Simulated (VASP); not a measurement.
# CaZrN2 (R-3m) in VASP: single point with r2SCAN

Aim: the single point of CaZrN2 with r2SCAN.

Program: VASP 6.6.1. These are calculated values, not measurements. Logs are shortened: lines on timing, memory, paths and dates and some standing lists are left out, and cuts for length are marked.

## 1. The cell of the first run

Symmetry: R-3m, No. 166, trigonal system. The conventional cell has a = 3.314 Å, b = 3.314 Å, c = 16.820 Å, α = 90.00°, β = 90.00°, γ = 120.00°. Within 3.4 Å of Ca (site symmetry -3m) lie 6 N at 2.50 Å and 6 Ca at 3.31 Å and 6 Zr at 3.39 Å. Zr (site symmetry -3m) has 6 N at 2.26 Å within 3.0 Å. Within 3.1 Å of N (site symmetry 3m) lie 3 Zr at 2.26 Å and 3 Ca at 2.50 Å and 3 N at 3.07 Å.

## 2. Single point, r2SCAN

POSCAR reads:

```
CaZrN2
1.0
    1.6570904600      0.9567216300      5.6066931700
   -1.6570904600      0.9567216300      5.6066931700
    0.0000000000     -1.9134432500      5.6066931700
Ca Zr N
1 1 2
Direct
    0.0000000000      0.0000000000      0.0000000000
    0.5000000000      0.5000000000      0.5000000000
    0.2381224000      0.2381224000      0.2381224000
    0.7618776000      0.7618776000      0.7618776000
```

INCAR.step1 reads:

```
SYSTEM = CaZrN2
ALGO = Normal
EDIFF = 1E-5
ENCUT = 660
GGA = PE
GGA_COMPAT = .FALSE.
ISMEAR = 0
LASPH = .TRUE.
LCHARG = .FALSE.
LREAL = .FALSE.
LWAVE = .TRUE.
NBANDS = 24
NELM = 120
PREC = Accurate
SIGMA = 0.01
```

INCAR.step2 reads:

```
SYSTEM = CaZrN2
ALGO = Normal
EDIFF = 1E-6
ENCUT = 660
GGA_COMPAT = .FALSE.
ISIF = 2
ISMEAR = 0
ISTART = 1
LASPH = .TRUE.
LCHARG = .FALSE.
LMIXTAU = .TRUE.
LREAL = .FALSE.
LWAVE = .FALSE.
METAGGA = R2SCAN
NBANDS = 24
NELM = 120
PREC = Accurate
SIGMA = 0.01
```

KPOINTS reads:

```
k-points
0
G
  6 6 6
  0 0 0
```

Potentials or basis: VASP PAW PBE potentials, release 64 (Ca_sv, Zr_sv, N).

On the command line:

```sh
$ cat potpaw_PBE.64/Ca_sv/POTCAR potpaw_PBE.64/Zr_sv/POTCAR potpaw_PBE.64/N/POTCAR > POTCAR
$ cp INCAR.step1 INCAR
$ mpirun -np 1 vasp_std > vasp.out
$ cp INCAR.step2 INCAR
$ mpirun -np 1 vasp_std > vasp.out
```

OUTCAR:

```text
SYSTEM = CaZrN2
   EDIFF = 1E-6
   ENCUT = 660
   ISIF = 2
   ISMEAR = 0
   ISTART = 1
   LASPH = .TRUE.
   LREAL = .FALSE.
   METAGGA = R2SCAN
   NELM = 120
   PREC = Accurate

 ion  position               nearest neighbor table
   1  0.000  0.000  0.000-   2 3.39   2 3.39   2 3.39   2 3.39   2 3.39   2 3.39
   2  0.500  0.500  0.500-   3 2.26   3 2.26   4 2.26   4 2.26   3 2.26   4 2.26   1 3.39   1 3.39
                             1 3.39   1 3.39   1 3.39   1 3.39
   3  0.238  0.238  0.238-   2 2.26   2 2.26   2 2.26
   4  0.762  0.762  0.762-   2 2.26   2 2.26   2 2.26

  LATTYP: Found a trigonal (rhomboedric) cell.
 ALAT       =     5.9242107806
 COS(alpha) =     0.8435190666

  Lattice vectors:

 A1 = (   1.6570904600,   0.9567216300,   5.6066931700)
 A2 = (  -1.6570904600,   0.9567216300,   5.6066931700)
 A3 = (   0.0000000000,  -1.9134432500,   5.6066931700)

Analysis of symmetry for initial positions (statically):
=====================================================================
 Subroutine PRICEL returns:
 Original cell was already a primitive cell.

 Routine SETGRP: Setting up the symmetry group for a
 trigonal (rhombohedral) supercell.

 Subroutine GETGRP returns: Found 12 space group operations
 (whereof 12 operations were pure point group operations)
 out of a pool of 12 trial point group operations.

The static configuration has the point symmetry D_3d.

Analysis of symmetry for dynamics (positions and initial velocities):
=====================================================================
 Subroutine PRICEL returns:
 Original cell was already a primitive cell.

 Routine SETGRP: Setting up the symmetry group for a
 trigonal (rhombohedral) supercell.

 Subroutine GETGRP returns: Found 12 space group operations
 (whereof 12 operations were pure point group operations)
 out of a pool of 12 trial point group operations.

The dynamic configuration has the point symmetry D_3d.

 Subroutine INISYM returns: Found 12 space group operations
 (whereof 12 operations are pure point group operations),
 and found     1 'primitive' translations

----------------------------------------------------------------------------------------

                                     Primitive cell

  volume of cell :      53.3322

  direct lattice vectors                    reciprocal lattice vectors
     1.657090460  0.956721630  5.606693170     0.301733678  0.174206020  0.059452751
    -1.657090460  0.956721630  5.606693170    -0.301733678  0.174206020  0.059452751
     0.000000000 -1.913443250  5.606693170     0.000000000 -0.348412040  0.059452751

  length of vectors
     5.924210781  5.924210781  5.924210781     0.353448129  0.353448129  0.353448128

  position of ions in fractional coordinates (direct lattice)
     0.000000000  0.000000000  0.000000000
     0.500000000  0.500000000  0.500000000
     0.238122400  0.238122400  0.238122400
     0.761877600  0.761877600  0.761877600

  ion indices of the primitive-cell ions
   primitive index   ion index
                 1           1
                 2           2
                 3           3
                 4           4

----------------------------------------------------------------------------------------

 KPOINTS: k-points

Automatic generation of k-mesh.
 Grid dimensions read from file:
 generate k-points for:    6    6    6

 Generating k-lattice:

  Cartesian coordinates                     Fractional coordinates (reciprocal lattice)
     0.050288946  0.029034337  0.009908792     0.166666667  0.000000000  0.000000000
    -0.050288946  0.029034337  0.009908792     0.000000000  0.166666667  0.000000000
     0.000000000 -0.058068673  0.009908792     0.000000000  0.000000000  0.166666667

  Length of vectors
     0.058908021  0.058908021  0.058908021

  Shift w.r.t. Gamma in fractional coordinates (k-lattice)
     0.000000000  0.000000000  0.000000000

 Subroutine IBZKPT returns following result:
 ===========================================

 Found     32 irreducible k-points:

 Following reciprocal coordinates:
            Coordinates               Weight
  0.000000  0.000000  0.000000      1.000000
  0.166667  0.000000 -0.000000      6.000000
  0.333333  0.000000  0.000000      6.000000
  0.500000 -0.000000  0.000000      3.000000
  0.166667  0.166667  0.000000      6.000000
  0.333333  0.166667  0.000000     12.000000
[... 16 lines left out ...]
  0.500000  0.500000  0.166667      6.000000
 -0.333333  0.500000  0.166667     12.000000
 [... further k-points ...]
   k-points           NKPTS =     32   k-points in BZ     NKDIM =     32   number of bands    NBANDS=     24
   number of dos      NEDOS =    301   number of ions     NIONS =      4
   total plane-waves  NPLWV = 125000
   dimension x,y,z NGX =    50 NGY =   50 NGZ =   50
   dimension x,y,z NGXF=   100 NGYF=  100 NGZF=  100
   ions per type =               1   1   2
   NGX,Y,Z   is equivalent  to a cutoff of  14.03, 14.03, 14.03 a.u.
   NGXF,Y,Z  is equivalent  to a cutoff of  28.06, 28.06, 28.06 a.u.
 SYSTEM =  CaZrN2
   PREC   = accura    normal or accurate (medium, high low for compatibility)
   ISTART =      1    job   : 0-new  1-cont  2-samecut
   ICHARG =      0    charge: 1-file 2-atom 10-const
   ISPIN  =      1    spin polarized calculation?
   LNONCOLLINEAR =      F non collinear calculations
   LSORBIT =      F    spin-orbit coupling
   LASPH  =      T    aspherical Exc in radial PAW
   ENCUT  =  660.0 eV  48.51 Ry    6.96 a.u.  12.41 12.41 12.41*2*pi/ulx,y,z
   NELM   =    120;   NELMIN=  2; NELMDL=  0     # of ELM steps
   EDIFF  = 0.1E-05   stopping-criterion for ELM
   LREAL  =      F    real-space projection
[... 7 lines left out ...]
   TEBEG  =    0.0;   TEEND  =   0.0 temperature during run
   PSTRESS=    0.0 pullay stress
   NELECT =      32.0000    total number of electrons
   NUPDOWN=      -1.0000    fix difference up-down
   EMIN   =  10.00;   EMAX   =-10.00  energy-range for DOS
   EFERMI =   0.00;   METHOD = LEGACY
   ISMEAR =     0;   SIGMA  =   0.01  broadening in eV -4-tet -1-fermi 0-gaus
   EFERMI_NEDOS =   21; number of points for ismear=-14 and -15
   IALGO  =     38    algorithm
   IMIX   =      4    mixing-type and parameters
     AMIX     =   0.40;   BMIX     =  1.00
     AMIX_MAG =   1.60;   BMIX_MAG =  1.00
  volume/ion in A,a.u.               =      13.33        89.98
  Fermi-wavevector in a.u.,A,eV,Ry     =   1.380792  2.609318 25.940678  1.906586
  Thomas-Fermi vector in A             =   2.505636
   LORBIT       =      0    0 simple, 1 ext, 2 COOP (PROOUT), +10 PAW based schemes
   METAGGA = R2SCAN    functional components
   LHFCALC =     F    Hartree Fock is set to
   AEXX    =    0.0000 exact exchange contribution
   IVDW    =     0    specifies the selected vdW correction
   LEPSILON=     F    determine dielectric tensor
   LRPA    =     F    only Hartree local field effects (RPA)
 non-spin polarized calculation
 Gauss-broadening in eV      SIGMA  =   0.01
  energy-cutoff  :      660.00
  volume of cell :       53.33
 maximum number of plane-waves:      2064
 NGX is ok and might be reduce to    50
   NGX = 25   NGY = 25   NGZ = 25

 number of electron      32.0000000 magnetization

 Free energy of the ion-electron system (eV)
  ---------------------------------------------------
  ext. energy  EPLUGINS =         0.00000000
  ---------------------------------------------------
  free energy    TOTEN  =       -55.22480396 eV

  energy without entropy =      -55.22480396  energy(sigma->0) =      -55.22480396

 E-fermi :   6.5220     XC(G=0): -12.0278

 val. band max:        6.4378248501   @ k =   0.0000   0.0000   0.0000
 cond. band min:       7.2634641277   @ k =   0.5000   0.5000   0.0000
 fundamental gap:      0.8256392776
 Fermi energy:         6.5219839827

 k-point     1 :       0.0000    0.0000    0.0000
  band No.  band energies     occupation
      1     -43.2947      2.00000
      2     -34.0584      2.00000
      3     -20.8368      2.00000
      4     -20.3217      2.00000
      5     -20.3217      2.00000
      6     -14.3491      2.00000
[... 16 lines left out ...]
     23      13.0946      0.00000
     24      13.4393      0.00000

 k-point     2 :       0.1667    0.0000   -0.0000
  band No.  band energies     occupation
      1     -43.2763      2.00000
      2     -34.0378      2.00000
      3     -20.7887      2.00000
      4     -20.5155      2.00000
      5     -20.3598      2.00000
      6     -14.3105      2.00000
[... 16 lines left out ...]
     23      13.0018      0.00000
     24      13.4321      0.00000

 k-point     3 :       0.3333    0.0000    0.0000
  band No.  band energies     occupation
      1     -43.2391      2.00000
      2     -33.9965      2.00000
      3     -20.8870      2.00000
      4     -20.6855      2.00000
      5     -20.4352      2.00000
      6     -14.5396      2.00000
[... 16 lines left out ...]
     23      13.6589      0.00000
     24      14.0822      0.00000

 k-point     4 :       0.5000   -0.0000    0.0000
  band No.  band energies     occupation
      1     -43.2205      2.00000
      2     -33.9756      2.00000
      3     -21.0603      2.00000
      4     -20.6361      2.00000
      5     -20.4723      2.00000
      6     -14.6996      2.00000
[... 16 lines left out ...]
     23      14.5660      0.00000
     24      14.6658      0.00000

 k-point     5 :       0.1667    0.1667    0.0000
  band No.  band energies     occupation
      1     -43.2763      2.00000
      2     -34.0379      2.00000
      3     -20.7878      2.00000
      4     -20.5159      2.00000
      5     -20.3599      2.00000
      6     -14.3157      2.00000
[... 451 lines left out ...]
 k-point    22 :      -0.1667    0.3333    0.1667
  band No.  band energies     occupation
      1     -43.2205      2.00000
      2     -33.9755      2.00000
      3     -20.9660      2.00000
      4     -20.6431      2.00000
      5     -20.5753      2.00000
      6     -14.6024      2.00000
[... 16 lines left out ...]
     23      13.9520      0.00000
     24      14.7562      0.00000

 k-point    23 :       0.5000    0.5000    0.1667
  band No.  band energies     occupation
      1     -43.2391      2.00000
      2     -33.9965      2.00000
      3     -20.8904      2.00000
      4     -20.6858      2.00000
      5     -20.4355      2.00000
      6     -14.5230      2.00000
[... 16 lines left out ...]
     23      13.9647      0.00000
     24      14.3460      0.00000

 k-point    24 :      -0.3333    0.5000    0.1667
  band No.  band energies     occupation
      1     -43.2205      2.00000
      2     -33.9756      2.00000
      3     -20.9681      2.00000
      4     -20.6441      2.00000
      5     -20.5745      2.00000
      6     -14.5944      2.00000
[... 16 lines left out ...]
     23      14.3950      0.00000
     24      14.5829      0.00000

 [... further k-points ...]

------------------------ aborting loop because EDIFF is reached ----------------------------------------

  FORCE on cell =-STRESS in cart. coord.  units (eV):
  Direction    XX          YY          ZZ          XY          YZ          ZX
  --------------------------------------------------------------------------------------
  -------------------------------------------------------------------------------------
  Total        0.0144833      0.0144833      0.0009835      0.0000000      0.0000000      0.0000000
  in kB        0.4350987      0.4350987      0.0295471      0.0000000      0.0000000      0.0000000
  external PRESSURE =       0.2999148 kB  Pullay stress =       0.0000000 kB

 VOLUME and BASIS-vectors are now :
 -----------------------------------------------------------------------------
  energy-cutoff  :      660.00
  volume of cell :       53.33
      direct lattice vectors                 reciprocal lattice vectors
     1.657090460  0.956721630  5.606693170     0.301733678  0.174206020  0.059452751
    -1.657090460  0.956721630  5.606693170    -0.301733678  0.174206020  0.059452751
     0.000000000 -1.913443250  5.606693170     0.000000000 -0.348412040  0.059452751

 POSITION                                       TOTAL-FORCE (eV/Angst)
 -----------------------------------------------------------------------------------
      0.00000      0.00000      0.00000        -0.000000      0.000000      0.000000
      0.00000      0.00000      8.41004         0.000000      0.000000     -0.000000
      0.00000      0.00000      4.00524        -0.000000     -0.000000     -0.009565
      0.00000      0.00000     12.81484        -0.000000      0.000000      0.009565
 -----------------------------------------------------------------------------------
    total drift:                                0.000000      0.000000     -0.000000

  FREE ENERGIE OF THE ION-ELECTRON SYSTEM (eV)
  ---------------------------------------------------
  free  energy   TOTEN  =       -55.2248039600 eV

  energy  without entropy=      -55.2248039600  energy(sigma->0) =      -55.22480396
```

Wall time 7.6 min (1 thread of Intel Xeon Platinum 8375C at 2.90GHz (Ice Lake), shared host); peak memory 0.43 GiB.

Results:

```yaml
Free_energy: -55.2248 eV
Pressure: 0.0 GPa
Largest_force: 0.010 eV/Å
Band_gap_on_the_k_mesh: 0.83 eV (least direct gap 1.47 eV)
```

Forces in eV/Å, atoms in the order of the input:
```
Ca   0.000  0.000  0.000
Zr   0.000  0.000  0.000
N    0.000  0.000 -0.010
N    0.000  0.000  0.010
```

Caveat: the PAW data sets were made with another functional, which shifts forces and pressure a little. A k mesh can miss the band edges.
